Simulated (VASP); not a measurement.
# ScCu (Pm-3m) in VASP: notebook

The runs below take ScCu through single point, with r2SCAN.

Program: VASP 6.6.1. These are calculated values, not measurements. Logs are shortened: lines on timing, memory, paths and dates and some standing lists are left out, and cuts for length are marked.

**1. Starting point**

Symmetry: Pm-3m, No. 221, cubic system. The conventional cell has a = 3.174 Å, b = 3.174 Å, c = 3.174 Å, α = 90.00°, β = 90.00°, γ = 90.00°. Sc (site symmetry m-3m) is surrounded by 8 Cu at 2.75 Å. Cu (site symmetry m-3m) is surrounded by 8 Sc at 2.75 Å.

**2. Single point, r2SCAN**

POSCAR

```
ScCu
1.0
    3.1740955800      0.0000000000      0.0000000000
    0.0000000000      3.1740955800      0.0000000000
    0.0000000000      0.0000000000      3.1740955800
Sc Cu
1 1
Direct
    0.5000000000      0.5000000000      0.5000000000
    0.0000000000      0.0000000000      0.0000000000
```

INCAR.step1

```
ALGO = Normal ; EDIFF = 1E-4
ENCUT = 520 ; GGA = PE
ISMEAR = -1 ; LASPH = True
LCHARG = False ; LREAL = False
LWAVE = True ; NBANDS = 18
NELM = 60 ; PREC = Accurate
SIGMA = 0.1
```

INCAR.step2

```
ALGO = Normal ; EDIFF = 1E-6
ENCUT = 520 ; ISIF = 2
ISMEAR = -1 ; ISTART = 1
LASPH = True ; LCHARG = True
LELF = True ; LMIXTAU = True
LREAL = False ; LVHAR = True
LWAVE = False ; METAGGA = R2SCAN
NBANDS = 18 ; NELM = 60
PREC = Accurate ; SIGMA = 0.1
```

KPOINTS

```
k-points
0
Gamma
  10 10 10
```

Potentials or basis: VASP PAW PBE potentials, release 64 (Sc_sv, Cu).

Launch:

```console
$ cat potpaw_PBE.64/Sc_sv/POTCAR potpaw_PBE.64/Cu/POTCAR > POTCAR
$ cp INCAR.step1 INCAR
$ mpirun -np 1 vasp_std > vasp.out
$ cp INCAR.step2 INCAR
$ mpirun -np 1 vasp_std > vasp.out
```

OUTCAR:

```text
EDIFF = 1E-6
   ENCUT = 520
   ISIF = 2
   ISMEAR = -1
   ISTART = 1
   LASPH = True
   LREAL = False
   METAGGA = R2SCAN
   NELM = 60
   PREC = Accurate

 ion  position               nearest neighbor table
   1  0.500  0.500  0.500-   2 2.75   2 2.75   2 2.75   2 2.75   2 2.75   2 2.75   2 2.75   2 2.75

   2  0.000  0.000  0.000-   1 2.75   1 2.75   1 2.75   1 2.75   1 2.75   1 2.75   1 2.75   1 2.75

  LATTYP: Found a simple cubic cell.
 ALAT       =     3.1740955800

  Lattice vectors:

 A1 = (   3.1740955800,   0.0000000000,   0.0000000000)
 A2 = (   0.0000000000,   3.1740955800,   0.0000000000)
 A3 = (   0.0000000000,   0.0000000000,   3.1740955800)

Analysis of symmetry for initial positions (statically):
=====================================================================
 Subroutine PRICEL returns:
 Original cell was already a primitive cell.

 Routine SETGRP: Setting up the symmetry group for a
 simple cubic supercell.

 Subroutine GETGRP returns: Found 48 space group operations
 (whereof 48 operations were pure point group operations)
 out of a pool of 48 trial point group operations.

The static configuration has the point symmetry O_h .

Analysis of symmetry for dynamics (positions and initial velocities):
=====================================================================
 Subroutine PRICEL returns:
 Original cell was already a primitive cell.

 Routine SETGRP: Setting up the symmetry group for a
 simple cubic supercell.

 Subroutine GETGRP returns: Found 48 space group operations
 (whereof 48 operations were pure point group operations)
 out of a pool of 48 trial point group operations.

The dynamic configuration has the point symmetry O_h .

 Subroutine INISYM returns: Found 48 space group operations
 (whereof 48 operations are pure point group operations),
 and found     1 'primitive' translations

----------------------------------------------------------------------------------------

                                     Primitive cell

  volume of cell :      31.9786

  direct lattice vectors                    reciprocal lattice vectors
     3.174095580  0.000000000  0.000000000     0.315050374  0.000000000  0.000000000
     0.000000000  3.174095580  0.000000000     0.000000000  0.315050374  0.000000000
     0.000000000  0.000000000  3.174095580     0.000000000  0.000000000  0.315050374

  length of vectors
     3.174095580  3.174095580  3.174095580     0.315050374  0.315050374  0.315050374

  position of ions in fractional coordinates (direct lattice)
     0.500000000  0.500000000  0.500000000
     0.000000000  0.000000000  0.000000000

  ion indices of the primitive-cell ions
   primitive index   ion index
                 1           1
                 2           2

----------------------------------------------------------------------------------------

 KPOINTS: k-points

Automatic generation of k-mesh.
 Grid dimensions read from file:
 generate k-points for:   10   10   10

 Generating k-lattice:

  Cartesian coordinates                     Fractional coordinates (reciprocal lattice)
     0.031505037  0.000000000  0.000000000     0.100000000  0.000000000  0.000000000
     0.000000000  0.031505037  0.000000000     0.000000000  0.100000000  0.000000000
     0.000000000  0.000000000  0.031505037     0.000000000  0.000000000  0.100000000

  Length of vectors
     0.031505037  0.031505037  0.031505037

  Shift w.r.t. Gamma in fractional coordinates (k-lattice)
     0.000000000  0.000000000  0.000000000

 Subroutine IBZKPT returns following result:
 ===========================================

 Found     56 irreducible k-points:

 Following reciprocal coordinates:
            Coordinates               Weight
  0.000000  0.000000  0.000000      1.000000
  0.100000  0.000000  0.000000      6.000000
  0.200000  0.000000  0.000000      6.000000
  0.300000  0.000000  0.000000      6.000000
  0.400000  0.000000  0.000000      6.000000
  0.500000  0.000000  0.000000      3.000000
[... 16 lines left out ...]
  0.200000  0.100000  0.100000     24.000000
  0.300000  0.100000  0.100000     24.000000
 [... further k-points ...]
   k-points           NKPTS =     56   k-points in BZ     NKDIM =     56   number of bands    NBANDS=     18
   number of dos      NEDOS =    301   number of ions     NIONS =      2
   total plane-waves  NPLWV =  13824
   dimension x,y,z NGX =    24 NGY =   24 NGZ =   24
   dimension x,y,z NGXF=    48 NGYF=   48 NGZF=   48
   ions per type =               1   1
   NGX,Y,Z   is equivalent  to a cutoff of  12.57, 12.57, 12.57 a.u.
   NGXF,Y,Z  is equivalent  to a cutoff of  25.14, 25.14, 25.14 a.u.
 SYSTEM =  unknown system
   PREC   = accura    normal or accurate (medium, high low for compatibility)
   ISTART =      1    job   : 0-new  1-cont  2-samecut
   ICHARG =      0    charge: 1-file 2-atom 10-const
   ISPIN  =      1    spin polarized calculation?
   LNONCOLLINEAR =      F non collinear calculations
   LSORBIT =      F    spin-orbit coupling
   LASPH  =      T    aspherical Exc in radial PAW
   ENCUT  =  520.0 eV  38.22 Ry    6.18 a.u.   5.90  5.90  5.90*2*pi/ulx,y,z
   NELM   =     60;   NELMIN=  2; NELMDL=  0     # of ELM steps
   EDIFF  = 0.1E-05   stopping-criterion for ELM
   LREAL  =      F    real-space projection
   EDIFFG = 0.1E-04   stopping-criterion for IOM
   NSW    =      0    number of steps for IOM
   IBRION =     -1    ionic relax: 0-MD 1-quasi-New 2-CG
   NFREE  =      0    steps in history (QN), initial steepest desc. (CG)
   ISIF   =      2    stress and relaxation
   ISYM   =      2    0-nonsym 1-usesym 2-fastsym
   POTIM  = 0.5000    time-step for ionic-motion
   TEBEG  =    0.0;   TEEND  =   0.0 temperature during run
   PSTRESS=    0.0 pullay stress
   NELECT =      22.0000    total number of electrons
   NUPDOWN=      -1.0000    fix difference up-down
   EMIN   =  10.00;   EMAX   =-10.00  energy-range for DOS
   EFERMI =   0.00;   METHOD = LEGACY
   ISMEAR =    -1;   SIGMA  =   0.10  broadening in eV -4-tet -1-fermi 0-gaus
   EFERMI_NEDOS =   21; number of points for ismear=-14 and -15
   IALGO  =     38    algorithm
   IMIX   =      4    mixing-type and parameters
     AMIX     =   0.40;   BMIX     =  1.00
     AMIX_MAG =   1.60;   BMIX_MAG =  1.00
  volume/ion in A,a.u.               =      15.99       107.90
  Fermi-wavevector in a.u.,A,eV,Ry     =   1.445204  2.731039 28.417314  2.088614
  Thomas-Fermi vector in A             =   2.563412
   LORBIT       =      0    0 simple, 1 ext, 2 COOP (PROOUT), +10 PAW based schemes
   METAGGA = R2SCAN    functional components
   LHFCALC =     F    Hartree Fock is set to
   AEXX    =    0.0000 exact exchange contribution
   IVDW    =     0    specifies the selected vdW correction
   LEPSILON=     F    determine dielectric tensor
   LRPA    =     F    only Hartree local field effects (RPA)
 non-spin polarized calculation
  energy-cutoff  :      520.00
  volume of cell :       31.98
 maximum number of plane-waves:       912
 NGX is ok and might be reduce to    24
   NGX = 11   NGY = 11   NGZ = 11

 number of electron      22.0000039 magnetization

 Free energy of the ion-electron system (eV)
  ---------------------------------------------------
  ext. energy  EPLUGINS =         0.00000000
  ---------------------------------------------------
  free energy    TOTEN  =       -22.71276562 eV

  energy without entropy =      -22.66508235  energy(sigma->0) =      -22.68892398

 E-fermi :   6.1444     XC(G=0): -12.3933

 val. band max:        6.0993459332   @ k =   0.3000   0.2000   0.1000
 cond. band min:       6.1582258351   @ k =   0.3000   0.3000   0.1000
 fundamental gap:      0.0588799019
 Fermi energy:         6.1443971848

 k-point     1 :       0.0000    0.0000    0.0000
  band No.  band energies     occupation
      1     -45.4784      2.00000
      2     -23.0128      2.00000
      3     -23.0128      2.00000
      4     -23.0128      2.00000
      5      -1.6601      2.00000
      6       1.8189      2.00000
[... 10 lines left out ...]
     17      13.6659      0.00000
     18      13.6659      0.00000

 k-point     2 :       0.1000    0.0000    0.0000
  band No.  band energies     occupation
      1     -45.4755      2.00000
      2     -23.0432      2.00000
      3     -23.0103      2.00000
      4     -23.0103      2.00000
      5      -1.4780      2.00000
      6       1.8600      2.00000
[... 10 lines left out ...]
     17      14.1501      0.00000
     18      14.1501      0.00000

 k-point     3 :       0.2000    0.0000    0.0000
  band No.  band energies     occupation
      1     -45.4678      2.00000
      2     -23.1220      2.00000
      3     -23.0037      2.00000
      4     -23.0037      2.00000
      5      -0.9490      2.00000
      6       1.9710      2.00000
[... 10 lines left out ...]
     17      15.2969      0.00000
     18      15.2969      0.00000

 k-point     4 :       0.3000    0.0000    0.0000
  band No.  band energies     occupation
      1     -45.4583      2.00000
      2     -23.2179      2.00000
      3     -22.9956      2.00000
      4     -22.9956      2.00000
      5      -0.1310      2.00000
      6       2.1157      2.00000
[... 10 lines left out ...]
     17      16.7670      0.00000
     18      16.7670      0.00000

 k-point     5 :       0.4000    0.0000    0.0000
  band No.  band energies     occupation
      1     -45.4507      2.00000
      2     -23.2945      2.00000
      3     -22.9890      2.00000
      4     -22.9890      2.00000
      5       0.8224      2.00000
      6       2.2398      2.00000
[... 10 lines left out ...]
     17      18.2643      0.00000
     18      18.4128      0.00000

 k-point     6 :       0.5000    0.0000    0.0000
  band No.  band energies     occupation
      1     -45.4477      2.00000
      2     -23.3235      2.00000
      3     -22.9864      2.00000
      4     -22.9864      2.00000
      5       1.3582      2.00000
      6       2.2891      2.00000
[... 10 lines left out ...]
     17      18.0833      0.00000
     18      19.7968      0.00000

 k-point     7 :       0.1000    0.1000    0.0000
  band No.  band energies     occupation
      1     -45.4726      2.00000
      2     -23.0429      2.00000
      3     -23.0380      2.00000
      4     -23.0078      2.00000
      5      -1.2996      2.00000
      6       1.9013      2.00000
[... 10 lines left out ...]
     17      13.5638      0.00000
     18      14.5669      0.00000

 k-point     8 :       0.2000    0.1000    0.0000
  band No.  band energies     occupation
      1     -45.4650      2.00000
      2     -23.1188      2.00000
      3     -23.0330      2.00000
      4     -23.0011      2.00000
      5      -0.7829      2.00000
      6       2.0020      2.00000
[... 10 lines left out ...]
     17      14.4335      0.00000
     18      15.6034      0.00000
[... 229 lines left out ...]
     17      13.8345      0.00000
     18      15.3458      0.00000

 k-point    20 :       0.5000    0.4000    0.0000
  band No.  band energies     occupation
      1     -45.4217      2.00000
      2     -23.2771      2.00000
      3     -23.2454      2.00000
      4     -22.9600      2.00000
      5       1.4347      2.00000
      6       1.8405      2.00000
[... 10 lines left out ...]
     17      13.9089      0.00000
     18      14.8169      0.00000

 k-point    21 :       0.5000    0.5000    0.0000
  band No.  band energies     occupation
      1     -45.4190      2.00000
      2     -23.2721      2.00000
      3     -23.2721      2.00000
      4     -22.9573      2.00000
      5       1.4029      2.00000
      6       1.8010      2.00000
[... 10 lines left out ...]
     17      13.6884      0.00000
     18      14.5055      0.00000

 k-point    22 :       0.1000    0.1000    0.1000
  band No.  band energies     occupation
      1     -45.4697      2.00000
      2     -23.0423      2.00000
      3     -23.0354      2.00000
      4     -23.0354      2.00000
      5      -1.1247      2.00000
      6       1.9535      2.00000
[... 10 lines left out ...]
     17      13.6348      0.00000
     18      13.9961      0.00000

 k-point    23 :       0.2000    0.1000    0.1000
  band No.  band energies     occupation
      1     -45.4621      2.00000
      2     -23.1156      2.00000
      3     -23.0320      2.00000
      4     -23.0285      2.00000
      5      -0.6188      2.00000
      6       2.0468      2.00000
[... 10 lines left out ...]
     17      14.6582      0.00000
     18      14.7149      0.00000

 k-point    24 :       0.3000    0.1000    0.1000
  band No.  band energies     occupation
      1     -45.4527      2.00000
      2     -23.2100      2.00000
      3     -23.0228      2.00000
      4     -23.0200      2.00000
      5       0.1535      2.00000
      6       2.1682      2.00000
[... 10 lines left out ...]
     17      15.7528      0.00000
     18      15.8123      0.00000

 [... further k-points ...]
[... 5 lines left out ...]
  --------------------------------------------------------------------------------------
  -------------------------------------------------------------------------------------
  Total        1.4462840      1.4462840      1.4462840      0.0000000     -0.0000000      0.0000000
  in kB       72.4609744     72.4609744     72.4609744      0.0000000     -0.0000000      0.0000000
  external PRESSURE =      72.4609744 kB  Pullay stress =       0.0000000 kB

 VOLUME and BASIS-vectors are now :
 -----------------------------------------------------------------------------
  energy-cutoff  :      520.00
  volume of cell :       31.98
      direct lattice vectors                 reciprocal lattice vectors
     3.174095580  0.000000000  0.000000000     0.315050374  0.000000000  0.000000000
     0.000000000  3.174095580  0.000000000     0.000000000  0.315050374  0.000000000
     0.000000000  0.000000000  3.174095580     0.000000000  0.000000000  0.315050374

 POSITION                                       TOTAL-FORCE (eV/Angst)
 -----------------------------------------------------------------------------------
      1.58705      1.58705      1.58705         0.000000      0.000000      0.000000
      0.00000      0.00000      0.00000         0.000000      0.000000      0.000000
 -----------------------------------------------------------------------------------
    total drift:                                0.000000      0.000000     -0.000000

  FREE ENERGIE OF THE ION-ELECTRON SYSTEM (eV)
  ---------------------------------------------------
  free  energy   TOTEN  =       -22.7127656217 eV

  energy  without entropy=      -22.6650823455  energy(sigma->0) =      -22.68892398
```

It took 28 s on 1 thread of Intel Xeon 6975P-C (Granite Rapids), shared host; peak memory 0.16 GiB.

Results:

* Free energy: -22.7128 eV
* Pressure: 7.2 GPa
* Band gap on the k mesh: none (metal or under the smearing width)

Caveat: the PAW data sets were made with another functional, which shifts forces and pressure a little.

**3. Single point, r2SCAN**

This run uses another cell than the first one, of 16.33 Å³/atom, 1.021 times its volume.

POSCAR

```
ScCu
1.0
    3.1964491000      0.0000000000      0.0000000000
    0.0000000000      3.1964491000      0.0000000000
    0.0000000000      0.0000000000      3.1964491000
Sc Cu
1 1
Direct
    0.5000000000      0.5000000000      0.5000000000
    0.0000000000      0.0000000000      0.0000000000
```

INCAR.step1

```
SYSTEM = ScCu
PREC = Accurate
ENCUT = 520
ISMEAR = -1
SIGMA = 0.1
LREAL = .FALSE.
LASPH = .TRUE.
NELM = 100
NBANDS = 18
GGA = PE
ALGO = Normal
EDIFF = 1E-4
LWAVE = .TRUE.
LCHARG = .FALSE.
```

INCAR.step2

```
SYSTEM = ScCu
PREC = Accurate
ENCUT = 520
EDIFF = 1E-7
ISMEAR = -1
SIGMA = 0.1
LREAL = .FALSE.
LASPH = .TRUE.
NELM = 100
ALGO = Normal
ISIF = 2
LWAVE = .FALSE.
LCHARG = .FALSE.
METAGGA = R2SCAN
LMIXTAU = .TRUE.
NBANDS = 18
ISTART = 1
```

KPOINTS

```
Automatic mesh
0
G
  10 10 10
  0 0 0
```

Potentials or basis: VASP PAW PBE potentials, release 64 (Sc_sv, Cu).

Launch:

```console
$ cat potpaw_PBE.64/Sc_sv/POTCAR potpaw_PBE.64/Cu/POTCAR > POTCAR
$ cp INCAR.step1 INCAR
$ mpirun -np 1 vasp_std > vasp.out
$ cp INCAR.step2 INCAR
$ mpirun -np 1 vasp_std > vasp.out
```

Run time: 32 s. Hardware: 1 thread of Intel Xeon 6975P-C (Granite Rapids), shared host; peak memory 0.17 GiB.

The run converged. Its results:

| Item | Value |
| --- | --- |
| Free energy | -22.7380 eV |
| Pressure | 4.6 GPa |
| Band gap on the k mesh | none (metal or under the smearing width) |

Levels at points of the mesh, in eV from the Fermi level:
| k point | band 9 | band 10 | band 11 | band 12 | band 13 | band 14 |
| --- | --- | --- | --- | --- | --- | --- |
| (0.00, 0.00, 0.00) | -3.25 | -3.25 | 0.72 | 0.72 | 3.62 | 3.62 |
| (0.50, 0.00, 0.00) | -3.38 | -3.14 | -2.24 | 0.49 | 1.62 | 1.62 |
| (0.50, 0.50, 0.00) | -2.88 | -1.91 | 0.07 | 0.07 | 1.16 | 2.87 |
| (0.50, 0.50, 0.50) | -2.86 | -1.67 | -1.67 | -1.67 | 3.65 | 4.46 |

Caveat: the PAW data sets were made with another functional, which shifts forces and pressure a little.

(Continued in part 2 of 2.)
